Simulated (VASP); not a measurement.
Consider the following.

Space group F-43m (No. 216); a = b = c = 5.9324 Å, α = β = γ = 90.00°

```
atom  site  symmetry       x       y       z
----  ----  --------  ------  ------  ------
Hg      4a      -43m  0.0000  0.0000  0.0000
S       4d      -43m  0.7500  0.7500  0.7500
```
(The calculation used a cell of 2 atoms; values per cell refer to that cell.)

All values below come from HSE06 screened hybrid, VASP's PBE PAW potentials (set 64) (plane waves; VASP). Numerical set-up: 520 eV cut-off, 6×6×6 Γ-centred mesh, Gaussian smearing of 0.050 eV, potentials Hg S.

**Question.** Give the energy at these volumes per atom, relative to the lowest: 24.58, 25.39, 26.20, 27.01, 27.82 Å³.

**Answer.** 18.4, 3.7, 0.0, 5.4, 18.4 meV/atom. A third-order Birch-Murnaghan fit gives B0 = 59.2 GPa and B0′ = 4.9.

Measured: a 5.841 Å at 295 K (computed value off by +1.6 %), as given by Cardona et al., (2009), arXiv:0908.2634. The calculation is for a static lattice, while the measured a holds thermal and zero-point effects, which are part of the difference.

The compound is HgS in the zinc blende structure, metacinnabar; cinnabar is the stable form. It was relaxed first. The cell's shape comes from a PBE relaxation.
